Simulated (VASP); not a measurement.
Input of a VASP 6.6.1 run:

File INCAR:

```
SYSTEM = Al4Ag3
PREC     = Accurate       ! precision mode
ENCUT    = 520            ! plane-wave cutoff, eV
EDIFF    = 1E-6           ! SCF threshold, eV
ISMEAR   = 0              ! smearing method
SIGMA    = 0.05           ! smearing width, eV
LREAL    = .FALSE.        ! projectors in reciprocal space
LASPH    = .TRUE.         ! aspherical terms in the spheres
NELM     = 60             ! most SCF steps
ALGO     = Normal         ! electronic algorithm
ISIF     = 2              ! what is computed and relaxed
LWAVE    = .FALSE.        ! write WAVECAR
LCHARG   = .TRUE.         ! write CHGCAR
LDIPOL   = .TRUE.       
IDIPOL   = 3            
DIPOL    = 0.5 0.5 0.500
GGA      = PE             ! functional
LELF     = .TRUE.         ! ELF
LVHAR    = .TRUE.       
LVACPOTAV= .TRUE.
```

The input KPOINTS:

```
Automatic mesh
0
G
  10 10 1
  0 0 0
```

Contents of POSCAR:

```
Al4Ag3
1.0
    2.9263865524      0.0000000000      0.0000000000
   -1.4631932762      2.5343250957      0.0000000000
    0.0000000000      0.0000000000     28.2828132900
Al Ag
4 3
Direct
    0.0000000000      0.0000000000      0.2651787120
    0.0000000000      0.0000000000      0.4217262373
    0.0000000000      0.0000000000      0.5782737627
    0.0000000000      0.0000000000      0.7348212880
    0.6666666700      0.3333333400      0.3434524747
    0.6666666700      0.3333333400      0.5000000000
    0.6666666700      0.3333333400      0.6565475253
```

Potentials or basis: VASP PAW PBE potentials, release 64 (Al, Ag).

The run is started by

```bash
$ cat potpaw_PBE.64/Al/POTCAR potpaw_PBE.64/Ag/POTCAR > POTCAR
$ mpirun -np 1 vasp_std > vasp.out
```

Q: Estimate the work function of the upper face.

A: 4.32 eV.

Q: Predict the work function of the lower face.

A: 4.32 eV.

Q: Estimate the largest force.

A: 0.479 eV/Å.

Q: Estimate the band gap on the k mesh.

A: None (metal or under the smearing width).

Forces on the atoms (eV/Å):
```
Al   0.000  0.000 -0.479
Al   0.000  0.000  0.071
Al   0.000  0.000 -0.071
Al   0.000  0.000  0.479
Ag   0.000  0.000  0.306
Ag   0.000  0.000  0.000
Ag   0.000  0.000 -0.306
```

Timing: the VASP run behind this needed 2.3 min of wall time on one MPI rank of Intel Xeon Platinum 8488C (Sapphire Rapids). The host was shared with other jobs.
